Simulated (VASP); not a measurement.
# ZrPbO3 (Pm-3m) in VASP: single point with PBEsol

Aim: the single point of ZrPbO3 with PBEsol.

All numbers are computed with VASP 6.6.1; they aren't measurements. Logs are shortened: lines on timing, memory, paths and dates and some standing lists are left out, and cuts for length are marked.

## Step 1: The cell of the first run

Symmetry: Pm-3m, No. 221, cubic system. The conventional cell has a = 4.141 Å, b = 4.141 Å, c = 4.141 Å, α = 90.00°, β = 90.00°, γ = 90.00°. Within 2.7 Å of Zr (site symmetry m-3m) lie 6 O at 2.07 Å. Within 3.9 Å of Pb (site symmetry m-3m) lie 12 O at 2.93 Å and 8 Zr at 3.59 Å. Within 2.7 Å of O (site symmetry 4/mmm) lie 2 Zr at 2.07 Å.

## Step 2: Single point, PBEsol

Contents of INCAR:

```
SYSTEM = ZrPbO3
PREC = Accurate ; ENCUT = 600
EDIFF = 1E-6 ; ISMEAR = 0
SIGMA = 0.02 ; LREAL = .FALSE.
LASPH = .TRUE. ; NELM = 120
ALGO = Normal ; ISIF = 2
LWAVE = .FALSE. ; LCHARG = .FALSE.
GGA = PS ; NBANDS = 30
GGA_COMPAT = .FALSE.
```

Contents of KPOINTS:

```
regular mesh
0
G
  4 4 4
  0 0 0
```

Contents of POSCAR:

```
ZrPbO3
1.0
    4.1411716753      0.0000000000      0.0000000000
    0.0000000000      4.1411716753      0.0000000000
    0.0000000000      0.0000000000      4.1411716753
Zr Pb O
1 1 3
Direct
    0.0000000000      0.0000000000      0.0000000000
    0.5000000000      0.5000000000      0.5000000000
    0.5000000000      0.0000000000      0.0000000000
    0.0000000000      0.0000000000      0.5000000000
    0.0000000000      0.5000000000      0.0000000000
```

Potentials or basis: VASP PAW PBE potentials, release 64 (Zr_sv, Pb_d, O).

Launch:

```sh
cat potpaw_PBE.64/Zr_sv/POTCAR potpaw_PBE.64/Pb_d/POTCAR potpaw_PBE.64/O/POTCAR > POTCAR
mpirun -np 1 vasp_std > vasp.out
```

OUTCAR:

```text
SYSTEM = ZrPbO3
   PREC = Accurate
   ENCUT = 600
   EDIFF = 1E-6
   ISMEAR = 0
   LREAL = .FALSE.
   LASPH = .TRUE.
   NELM = 120
   ISIF = 2
   GGA = PS

 ion  position               nearest neighbor table
   1  0.000  0.000  0.000-   3 2.07   4 2.07   5 2.07   4 2.07   5 2.07   3 2.07   2 3.59   2 3.59
                             2 3.59   2 3.59   2 3.59   2 3.59   2 3.59   2 3.59
   2  0.500  0.500  0.500-   3 2.93   4 2.93   5 2.93   3 2.93   5 2.93   3 2.93   4 2.93   3 2.93
                             4 2.93   5 2.93   5 2.93   4 2.93   1 3.59   1 3.59   1 3.59   1 3.59
   3  0.500  0.000  0.000-   1 2.07   1 2.07   2 2.93   2 2.93   2 2.93   2 2.93
   4  0.000  0.000  0.500-   1 2.07   1 2.07   2 2.93   2 2.93   2 2.93   2 2.93
   5  0.000  0.500  0.000-   1 2.07   1 2.07   2 2.93   2 2.93   2 2.93   2 2.93

  LATTYP: Found a simple cubic cell.
 ALAT       =     4.1411716753

  Lattice vectors:

 A1 = (   4.1411716753,   0.0000000000,   0.0000000000)
 A2 = (   0.0000000000,   4.1411716753,   0.0000000000)
 A3 = (   0.0000000000,   0.0000000000,   4.1411716753)

Analysis of symmetry for initial positions (statically):
=====================================================================
 Subroutine PRICEL returns:
 Original cell was already a primitive cell.

 Routine SETGRP: Setting up the symmetry group for a
 simple cubic supercell.

 Subroutine GETGRP returns: Found 48 space group operations
 (whereof 48 operations were pure point group operations)
 out of a pool of 48 trial point group operations.

The static configuration has the point symmetry O_h .

Analysis of symmetry for dynamics (positions and initial velocities):
=====================================================================
 Subroutine PRICEL returns:
 Original cell was already a primitive cell.

 Routine SETGRP: Setting up the symmetry group for a
 simple cubic supercell.

 Subroutine GETGRP returns: Found 48 space group operations
 (whereof 48 operations were pure point group operations)
 out of a pool of 48 trial point group operations.

The dynamic configuration has the point symmetry O_h .

 Subroutine INISYM returns: Found 48 space group operations
 (whereof 48 operations are pure point group operations),
 and found     1 'primitive' translations

----------------------------------------------------------------------------------------

                                     Primitive cell

  volume of cell :      71.0182

  direct lattice vectors                    reciprocal lattice vectors
     4.141171675  0.000000000  0.000000000     0.241477552  0.000000000  0.000000000
     0.000000000  4.141171675  0.000000000     0.000000000  0.241477552  0.000000000
     0.000000000  0.000000000  4.141171675     0.000000000  0.000000000  0.241477552

  length of vectors
     4.141171675  4.141171675  4.141171675     0.241477552  0.241477552  0.241477552

  position of ions in fractional coordinates (direct lattice)
     0.000000000  0.000000000  0.000000000
     0.500000000  0.500000000  0.500000000
     0.500000000  0.000000000  0.000000000
     0.000000000  0.000000000  0.500000000
     0.000000000  0.500000000  0.000000000

  ion indices of the primitive-cell ions
   primitive index   ion index
                 1           1
                 2           2
                 3           3
                 4           4
                 5           5

----------------------------------------------------------------------------------------

 KPOINTS: regular mesh

Automatic generation of k-mesh.
 Grid dimensions read from file:
 generate k-points for:    4    4    4

 Generating k-lattice:

  Cartesian coordinates                     Fractional coordinates (reciprocal lattice)
     0.060369388  0.000000000  0.000000000     0.250000000  0.000000000  0.000000000
     0.000000000  0.060369388  0.000000000     0.000000000  0.250000000  0.000000000
     0.000000000  0.000000000  0.060369388     0.000000000  0.000000000  0.250000000

  Length of vectors
     0.060369388  0.060369388  0.060369388

  Shift w.r.t. Gamma in fractional coordinates (k-lattice)
     0.000000000  0.000000000  0.000000000

 Subroutine IBZKPT returns following result:
 ===========================================

 Found     10 irreducible k-points:

 Following reciprocal coordinates:
            Coordinates               Weight
  0.000000  0.000000  0.000000      1.000000
  0.250000  0.000000  0.000000      6.000000
  0.500000  0.000000  0.000000      3.000000
  0.250000  0.250000  0.000000     12.000000
  0.500000  0.250000  0.000000     12.000000
  0.500000  0.500000  0.000000      3.000000
  0.250000  0.250000  0.250000      8.000000
  0.500000  0.250000  0.250000     12.000000
  0.500000  0.500000  0.250000      6.000000
  0.500000  0.500000  0.500000      1.000000
   k-points           NKPTS =     10   k-points in BZ     NKDIM =     10   number of bands    NBANDS=     30
   number of dos      NEDOS =    301   number of ions     NIONS =      5
   total plane-waves  NPLWV =  46656
   dimension x,y,z NGX =    36 NGY =   36 NGZ =   36
   dimension x,y,z NGXF=    72 NGYF=   72 NGZF=   72
   ions per type =               1   1   3
   NGX,Y,Z   is equivalent  to a cutoff of  14.45, 14.45, 14.45 a.u.
   NGXF,Y,Z  is equivalent  to a cutoff of  28.90, 28.90, 28.90 a.u.
 SYSTEM =  ZrPbO3
   PREC   = accura    normal or accurate (medium, high low for compatibility)
   ISTART =      0    job   : 0-new  1-cont  2-samecut
   ICHARG =      2    charge: 1-file 2-atom 10-const
   ISPIN  =      1    spin polarized calculation?
   LNONCOLLINEAR =      F non collinear calculations
   LSORBIT =      F    spin-orbit coupling
   LASPH  =      T    aspherical Exc in radial PAW
   ENCUT  =  600.0 eV  44.10 Ry    6.64 a.u.   8.27  8.27  8.27*2*pi/ulx,y,z
   NELM   =    120;   NELMIN=  2; NELMDL= -5     # of ELM steps
   EDIFF  = 0.1E-05   stopping-criterion for ELM
   LREAL  =      F    real-space projection
   EDIFFG = 0.1E-04   stopping-criterion for IOM
   NSW    =      0    number of steps for IOM
   IBRION =     -1    ionic relax: 0-MD 1-quasi-New 2-CG
   NFREE  =      0    steps in history (QN), initial steepest desc. (CG)
   ISIF   =      2    stress and relaxation
   ISYM   =      2    0-nonsym 1-usesym 2-fastsym
   POTIM  = 0.5000    time-step for ionic-motion
   TEBEG  =    0.0;   TEEND  =   0.0 temperature during run
   PSTRESS=    0.0 pullay stress
   NELECT =      44.0000    total number of electrons
   NUPDOWN=      -1.0000    fix difference up-down
   EMIN   =  10.00;   EMAX   =-10.00  energy-range for DOS
   EFERMI =   0.00;   METHOD = LEGACY
   ISMEAR =     0;   SIGMA  =   0.02  broadening in eV -4-tet -1-fermi 0-gaus
   EFERMI_NEDOS =   21; number of points for ismear=-14 and -15
   IALGO  =     38    algorithm
   IMIX   =      4    mixing-type and parameters
     AMIX     =   0.40;   BMIX     =  1.00
     AMIX_MAG =   1.60;   BMIX_MAG =  1.00
  volume/ion in A,a.u.               =      14.20        95.85
  Fermi-wavevector in a.u.,A,eV,Ry     =   1.395626  2.637351 26.501059  1.947773
  Thomas-Fermi vector in A             =   2.519060
   LORBIT       =      0    0 simple, 1 ext, 2 COOP (PROOUT), +10 PAW based schemes
   GGA     = PS    functional components
   LHFCALC =     F    Hartree Fock is set to
   AEXX    =    0.0000 exact exchange contribution
   IVDW    =     0    specifies the selected vdW correction
   LEPSILON=     F    determine dielectric tensor
   LRPA    =     F    only Hartree local field effects (RPA)
 non-spin polarized calculation
 Gauss-broadening in eV      SIGMA  =   0.02
  energy-cutoff  :      600.00
  volume of cell :       71.02
 maximum number of plane-waves:      2392
 NGX is ok and might be reduce to    36
   NGX = 17   NGY = 17   NGZ = 17

 number of electron      43.9999992 magnetization

 Free energy of the ion-electron system (eV)
  ---------------------------------------------------
  ext. energy  EPLUGINS =         0.00000000
  ---------------------------------------------------
  free energy    TOTEN  =       -41.08665371 eV

  energy without entropy =      -41.08665371  energy(sigma->0) =      -41.08665371

 E-fermi :   5.6189     XC(G=0): -11.2797

 val. band max:        5.4095476657   @ k =   0.5000   0.5000   0.0000
 cond. band min:       7.7341075404   @ k =   0.5000   0.0000   0.0000
 fundamental gap:      2.3245598747
 Fermi energy:         5.6189198210

 k-point     1 :       0.0000    0.0000    0.0000
  band No.  band energies     occupation
      1     -41.3445      2.00000
      2     -19.5872      2.00000
      3     -19.5872      2.00000
      4     -19.5872      2.00000
      5     -11.3286      2.00000
      6     -10.9140      2.00000
[... 22 lines left out ...]
     29      13.0607      0.00000
     30      13.0607      0.00000

 k-point     2 :       0.2500    0.0000    0.0000
  band No.  band energies     occupation
      1     -41.3425      2.00000
      2     -19.7420      2.00000
      3     -19.5836      2.00000
      4     -19.5836      2.00000
      5     -11.1426      2.00000
      6     -10.8279      2.00000
[... 22 lines left out ...]
     29      13.1418      0.00000
     30      14.7024      0.00000

 k-point     3 :       0.5000    0.0000    0.0000
  band No.  band energies     occupation
      1     -41.3404      2.00000
      2     -19.8866      2.00000
      3     -19.5801      2.00000
      4     -19.5801      2.00000
      5     -11.0356      2.00000
      6     -10.7075      2.00000
[... 22 lines left out ...]
     29      13.1930      0.00000
     30      15.7478      0.00000

 k-point     4 :       0.2500    0.2500    0.0000
  band No.  band energies     occupation
      1     -41.3404      2.00000
      2     -19.7389      2.00000
      3     -19.7355      2.00000
      4     -19.5798      2.00000
      5     -11.0266      2.00000
      6     -10.4997      2.00000
[... 154 lines left out ...]
     29      15.5484      0.00000
     30      16.9256      0.00000

 k-point     9 :       0.5000    0.5000    0.2500
  band No.  band energies     occupation
      1     -41.3343      2.00000
      2     -19.8710      2.00000
      3     -19.8710      2.00000
      4     -19.7243      2.00000
      5     -10.7150      2.00000
      6     -10.3792      2.00000
[... 22 lines left out ...]
     29      15.6834      0.00000
     30      17.0249      0.00000

 k-point    10 :       0.5000    0.5000    0.5000
  band No.  band energies     occupation
      1     -41.3322      2.00000
      2     -19.8669      2.00000
      3     -19.8669      2.00000
      4     -19.8669      2.00000
      5     -10.4717      2.00000
      6     -10.4717      2.00000
[... 22 lines left out ...]
     29      15.8913      0.00000
     30      15.8913      0.00000

------------------------ aborting loop because EDIFF is reached ----------------------------------------

  FORCE on cell =-STRESS in cart. coord.  units (eV):
  Direction    XX          YY          ZZ          XY          YZ          ZX
  --------------------------------------------------------------------------------------
  -------------------------------------------------------------------------------------
  Total        0.0760594      0.0760594      0.0760594     -0.0000000     -0.0000000     -0.0000000
  in kB        1.7159078      1.7159078      1.7159078     -0.0000000     -0.0000000     -0.0000000
  external PRESSURE =       1.7159078 kB  Pullay stress =       0.0000000 kB

 VOLUME and BASIS-vectors are now :
 -----------------------------------------------------------------------------
  energy-cutoff  :      600.00
  volume of cell :       71.02
      direct lattice vectors                 reciprocal lattice vectors
     4.141171675  0.000000000  0.000000000     0.241477552  0.000000000  0.000000000
     0.000000000  4.141171675  0.000000000     0.000000000  0.241477552  0.000000000
     0.000000000  0.000000000  4.141171675     0.000000000  0.000000000  0.241477552

 POSITION                                       TOTAL-FORCE (eV/Angst)
 -----------------------------------------------------------------------------------
      0.00000      0.00000      0.00000         0.000000      0.000000      0.000000
      2.07059      2.07059      2.07059         0.000000      0.000000      0.000000
      2.07059      0.00000      0.00000         0.000000      0.000000      0.000000
      0.00000      0.00000      2.07059         0.000000      0.000000      0.000000
      0.00000      2.07059      0.00000         0.000000      0.000000      0.000000
 -----------------------------------------------------------------------------------
    total drift:                                0.000000      0.000000     -0.000000

  FREE ENERGIE OF THE ION-ELECTRON SYSTEM (eV)
  ---------------------------------------------------
  free  energy   TOTEN  =       -41.0866537133 eV

  energy  without entropy=      -41.0866537133  energy(sigma->0) =      -41.08665371
```

Wall time 34 s (1 thread of Intel Xeon 8481C, shared host); peak memory 0.21 GiB.

Results:

```yaml
Free_energy: -41.0867 eV
Pressure: 0.2 GPa
Band_gap_on_the_k_mesh: 2.32 eV (least direct gap 2.35 eV)
```

Levels at points of the mesh, in eV from the valence-band top:
| k point | band 19 | band 20 | band 21 | band 22 | band 23 | band 24 | band 25 | band 26 |
| --- | --- | --- | --- | --- | --- | --- | --- | --- |
| (0.00, 0.00, 0.00) | -1.04 | -0.39 | -0.39 | -0.39 | 3.68 | 3.68 | 3.68 | 6.47 |
| (0.50, 0.00, 0.00) | -1.29 | -0.43 | -0.43 | -0.03 | 2.32 | 3.72 | 5.09 | 5.09 |
| (0.50, 0.50, 0.00) | -2.11 | -1.61 | -0.76 | 0.00 | 4.30 | 4.44 | 4.44 | 5.94 |
| (0.50, 0.50, 0.50) | -3.55 | -0.03 | -0.03 | -0.03 | 5.68 | 5.68 | 5.68 | 7.28 |

Caveat: the PAW data sets were made with another functional, which shifts forces and pressure a little; spin-orbit coupling is left out, which moves the levels of the heavy elements.
